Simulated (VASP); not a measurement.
# A point defect in a supercell of Sb2Pt (Geversite)

Wanted: what a point defect costs in Sb2Pt (Geversite) and how the lattice relaxes round it. The start is a cell from a database of measured crystal structures.

Calculated with VASP 6.6.1; PBE; plane waves and PAW (Pt, Sb).

Most raw output is cut from this account.

## 1. Starting point

The structure is cubic, space group Pa-3 (No. 205). The conventional cell has a = 6.442 Å, b = 6.442 Å, c = 6.442 Å, α = 90.00°, β = 90.00°, γ = 90.00°. Nearest to Pt lie 6 Sb at 2.67 Å. Nearest to Sb lie 3 Pt at 2.67 Å and 1 Sb at 2.78 Å. Farther neighbours are not listed.

## 2. The host at zero pressure

The later steps need the crystal at this functional's own lattice; a raised cutoff keeps the stress reliable while the cell changes.

INCAR

```
SYSTEM = Sb2Pt
PREC = Normal
ENCUT = 350
EDIFF = 1E-05
NELM = 120
ISMEAR = 0
SIGMA = 0.05
LREAL = Auto
ALGO = Fast
GGA = PE
NBANDS = 52
LASPH = .TRUE.
LORBIT = 11
LWAVE = .FALSE.
LCHARG = .FALSE.
KPAR = 2
NCORE = 2
IBRION = 2
NSW = 40
ISIF = 3
EDIFFG = -0.03
POTIM = 0.4
```

POSCAR

```
Sb2Pt
1.0
    6.4423000000      0.0000000000      0.0000000000
    0.0000000000      6.4423000000      0.0000000000
    0.0000000000      0.0000000000      6.4423000000
Pt Sb
4 8
Direct
    0.0000000000      0.5000000000      0.5000000000
    0.5000000000      0.5000000000      0.0000000000
    0.5000000000      0.0000000000      0.5000000000
    0.0000000000      0.0000000000      0.0000000000
    0.3753000000      0.1247000000      0.8753000000
    0.1247000000      0.8753000000      0.3753000000
    0.8753000000      0.3753000000      0.1247000000
    0.6247000000      0.6247000000      0.6247000000
    0.6247000000      0.8753000000      0.1247000000
    0.8753000000      0.1247000000      0.6247000000
    0.1247000000      0.6247000000      0.8753000000
    0.3753000000      0.3753000000      0.3753000000
```

KPOINTS

```
Automatic mesh
0
Gamma
3 3 3
0 0 0
```

The projector-augmented-wave data sets are Pt and Sb (PBE family, release 64).

Launch:

```sh
mpirun -np 4 vasp_std
```

Run time: 13 s. Hardware: 4 MPI ranks of AMD EPYC 9R45, shared host; peak memory 0.56 GiB; 49 s of CPU time.

The k-mesh is coarse for a metal. The run keeps the 24 symmetry operations of its start, so it cannot find a distortion of lower symmetry.

Step by step:

```csv
step,energy less that of the first step (eV),largest force (eV/Å),pressure (GPa),volume (Å³)
1,0.0000,0.0954,5.75,267.38
2,-0.0495,0.0853,-4.33,292.89
3,-0.2238,0.0118,-0.13,280.50
```

```csv
"conventional cell, symmetrised",before,after,change
a (Å),6.442,6.546,+1.6 %
b (Å),6.442,6.546,+1.6 %
c (Å),6.442,6.546,+1.6 %
volume (Å³/atom),22.28,23.38,+4.9 %
```

Final coordinates:

```cif
data_structure
_symmetry_space_group_name_H-M 'P 1'
_symmetry_Int_Tables_number 1
_cell_length_a 6.5460
_cell_length_b 6.5460
_cell_length_c 6.5460
_cell_angle_alpha 90.000
_cell_angle_beta 90.000
_cell_angle_gamma 90.000
_cell_volume 280.50
loop_
_atom_site_label
_atom_site_type_symbol
_atom_site_fract_x
_atom_site_fract_y
_atom_site_fract_z
_atom_site_occupancy
Pt1 Pt 0.00000 0.50000 0.50000 1
Pt2 Pt 0.50000 0.50000 0.00000 1
Pt3 Pt 0.50000 0.00000 0.50000 1
Pt4 Pt 0.00000 0.00000 0.00000 1
Sb5 Sb 0.37512 0.12488 0.87512 1
Sb6 Sb 0.12488 0.87512 0.37512 1
Sb7 Sb 0.87512 0.37512 0.12488 1
Sb8 Sb 0.62488 0.62488 0.62488 1
Sb9 Sb 0.62488 0.87512 0.12488 1
Sb10 Sb 0.87512 0.12488 0.62488 1
Sb11 Sb 0.12488 0.62488 0.87512 1
Sb12 Sb 0.37512 0.37512 0.37512 1
```

This step gave:

```
electronic cycles                               : 34
electrons                                       : 80
free energy (TOTEN)                             : -63.0158 eV
energy at zero smearing                         : -63.0107 eV
Fermi energy                                    : 8.707 eV
labelled metallic, from the levels on this mesh : yes
```

The run ended after 3 ionic steps, 0.224 eV below its first step, once forces and stress met EDIFFG = -0.03.

## 3. The supercell without the defect

System of this step: Sb2Pt (Geversite). The structure is cubic, space group Pa-3 (No. 205). Conventional cell: a = 6.546 Å, b = 6.546 Å, c = 6.546 Å, α = 90.00°, β = 90.00°, γ = 90.00°. Nearest to Pt lie 6 Sb at 2.71 Å. Sb has 3 Pt at 2.71 Å and 1 Sb at 2.83 Å nearest. Farther neighbours are not listed.

The same cell, mesh and cutoff without the defect give the energy to subtract and, in a gapped host, the band edges to count from, so that most errors cancel.

INCAR

```
SYSTEM = Sb2Pt
PREC = Normal
ENCUT = 300
EDIFF = 1E-05
NELM = 120
ISMEAR = 1
SIGMA = 0.2
LREAL = Auto
ALGO = Fast
GGA = PE
NBANDS = 104
LASPH = .TRUE.
LORBIT = 11
LWAVE = .FALSE.
LCHARG = .FALSE.
KPAR = 2
NCORE = 2
```

POSCAR

```
Sb2Pt
1.0
    0.0000000000      6.5460380674      6.5460380674
    6.5460380674      0.0000000000      6.5460380674
    6.5460380674      6.5460380674      0.0000000000
Pt Sb
8 16
Direct
    0.5000000000      0.0000000000      0.0000000000
    0.0000000000      0.5000000000      0.5000000000
    0.0000000000      0.0000000000      0.5000000000
    0.5000000000      0.5000000000      0.0000000000
    0.0000000000      0.5000000000      0.0000000000
    0.5000000000      0.0000000000      0.5000000000
    0.0000000000      0.0000000000      0.0000000000
    0.5000000000      0.5000000000      0.5000000000
    0.3124385079      0.5626844761      0.8124385080
    0.8124385079      0.0626844761      0.3124385079
    0.5626844761      0.8124385079      0.3124385080
    0.0626844761      0.3124385080      0.8124385079
    0.8124385080      0.3124385080      0.5626844761
    0.3124385080      0.8124385080      0.0626844761
    0.3124385080      0.3124385080      0.3124385079
    0.8124385080      0.8124385080      0.8124385079
    0.1875614921      0.9373155239      0.6875614920
    0.6875614920      0.4373155238      0.1875614920
    0.9373155239      0.6875614920      0.1875614920
    0.4373155239      0.1875614921      0.6875614920
    0.6875614920      0.1875614921      0.9373155238
    0.1875614921      0.6875614921      0.4373155238
    0.1875614921      0.1875614921      0.1875614920
    0.6875614921      0.6875614921      0.6875614920
```

KPOINTS is that of step 2.

Launch:

```sh
mpirun -np 4 vasp_std
```

It took 18 s on 4 MPI ranks; peak memory 0.71 GiB.

This step gave:

```yaml
electronic_cycles: 15
electrons: 160
free_energy_toten: -126.4961 eV
energy_at_zero_smearing: -126.4933 eV
fermi_energy: 8.682 eV
```

The host is treated as a metal, as its relaxation found a gap under 0.3 eV or none, and only the neutral defect is run.

## 4. Reference Pt

This step: PBE; plane waves and PAW (Pt) (VASP 6.6.1).

System of this step: Pt. Symmetry: Fm-3m, No. 225, cubic system. Conventional cell: a = 3.920 Å, b = 3.920 Å, c = 3.920 Å, α = 90.00°, β = 90.00°, γ = 90.00°. Nearest to Pt lie 12 Pt at 2.77 Å.

The reference for Pt is its crystal, relaxed at the cutoff of the large cell.

INCAR

```
SYSTEM = Pt
PREC = Normal
ENCUT = 300
EDIFF = 1E-05
NELM = 120
ISMEAR = 1
SIGMA = 0.1
LREAL = Auto
ALGO = Fast
GGA = PE
NBANDS = 11
LASPH = .TRUE.
LORBIT = 11
LWAVE = .FALSE.
LCHARG = .FALSE.
KPAR = 4
IBRION = 2
NSW = 25
ISIF = 3
EDIFFG = -0.02
POTIM = 0.4
```

POSCAR

```
Pt
1.0
    0.0000000000      1.9600000000      1.9600000000
    1.9600000000      0.0000000000      1.9600000000
    1.9600000000      1.9600000000      0.0000000000
Pt
1
Direct
    0.0000000000      0.0000000000      0.0000000000
```

KPOINTS

```
Automatic mesh
0
Gamma
12 12 12
0 0 0
```

Potentials, in the order of the species: Pt (PBE family, release 64).

Launch:

```sh
mpirun -np 4 vasp_std
```

It took 13 s on 4 MPI ranks; peak memory 0.36 GiB.

Relaxation path (22 of 25):

```csv
step,energy less that of the first step (eV),largest force (eV/Å),pressure (GPa),volume (Å³)
1,0.0000,0.0000,9.37,15.06
2,0.0349,0.0000,-13.40,16.65
3,-0.0159,0.0000,0.53,15.58
4,-0.0157,0.0000,-1.28,15.62
6,-0.0143,0.0000,2.87,15.44
7,-0.0157,0.0000,1.34,15.55
8,-0.0159,0.0000,0.86,15.58
9,-0.0159,0.0000,0.75,15.58
10,-0.0159,0.0000,-0.76,15.59
11,-0.0159,0.0000,0.67,15.59
12,-0.0159,0.0000,0.75,15.59
14,-0.0159,0.0000,-0.90,15.59
15,-0.0159,0.0000,0.71,15.59
16,-0.0151,0.0000,-1.96,15.67
17,-0.0158,0.0000,-1.28,15.61
18,-0.0159,0.0000,-0.97,15.60
19,-0.0159,0.0000,-1.05,15.59
20,-0.0159,0.0000,-0.94,15.59
22,-0.0159,0.0000,-0.89,15.59
23,-0.0159,0.0000,-0.87,15.59
24,-0.0159,0.0000,0.71,15.59
25,-0.0159,0.0000,-0.86,15.59
```

```csv
"conventional cell, symmetrised",before,after,change
a (Å),3.920,3.965,+1.2 %
b (Å),3.920,3.965,+1.2 %
c (Å),3.920,3.965,+1.2 %
volume (Å³/atom),15.06,15.59,+3.5 %
```

Final coordinates:

```
Pt
1.0
     0.00000    1.98265    1.98265
     1.98265    0.00000    1.98265
     1.98265    1.98265    0.00000
Pt
1
Direct
  0.00000 0.00000 0.00000
```

The run used up its steps with its stress still over the threshold, while the forces vanish, so it is continued.

## 5. Going on with the relaxation

INCAR, as its differences from that of step 4:

```diff
@@ -16,3 +16,3 @@
 KPAR = 4
-IBRION = 2
+IBRION = 1
 NSW = 25
@@ -20,2 +20,2 @@
 EDIFFG = -0.02
-POTIM = 0.4
+POTIM = 0.3
```

POSCAR

```
Pt
1.0
    0.0000000000      1.9826516796      1.9826516796
    1.9826516796      0.0000000000      1.9826516796
    1.9826516796      1.9826516796      0.0000000000
Pt
1
Direct
    0.0000000000      0.0000000000      0.0000000000
```

KPOINTS is that of step 4.

Launch:

```sh
mpirun -np 4 vasp_std
```

Elapsed: 16 s, on 4 MPI ranks; peak memory 0.35 GiB.

The relaxation used up its NSW steps before forces and stress met EDIFFG.

## 6. Summary of results

```json
{
  "result": "none"
}
```

**Reading.** The session ends without its result: «reference Pt» used up its steps.

[Lines on the potential files, build, host, timing and source positions are cut from VASP's logs without a mark.]

[Logs are printed without paths, hosts, clocks, repeated set-up lines and the standing remarks that a program may print on its own settings, such as how far it seeks lower states.]

[Hosts, paths, dates, database ids (printed as entryN), source tags and the programs' standing remarks are cut or masked in the printed files.]

[In band tables of VASP the shares of atoms and orbitals are scaled to a sum of 1 inside the atoms' spheres.]

[Runs that stopped without an error message from VASP are left out.]
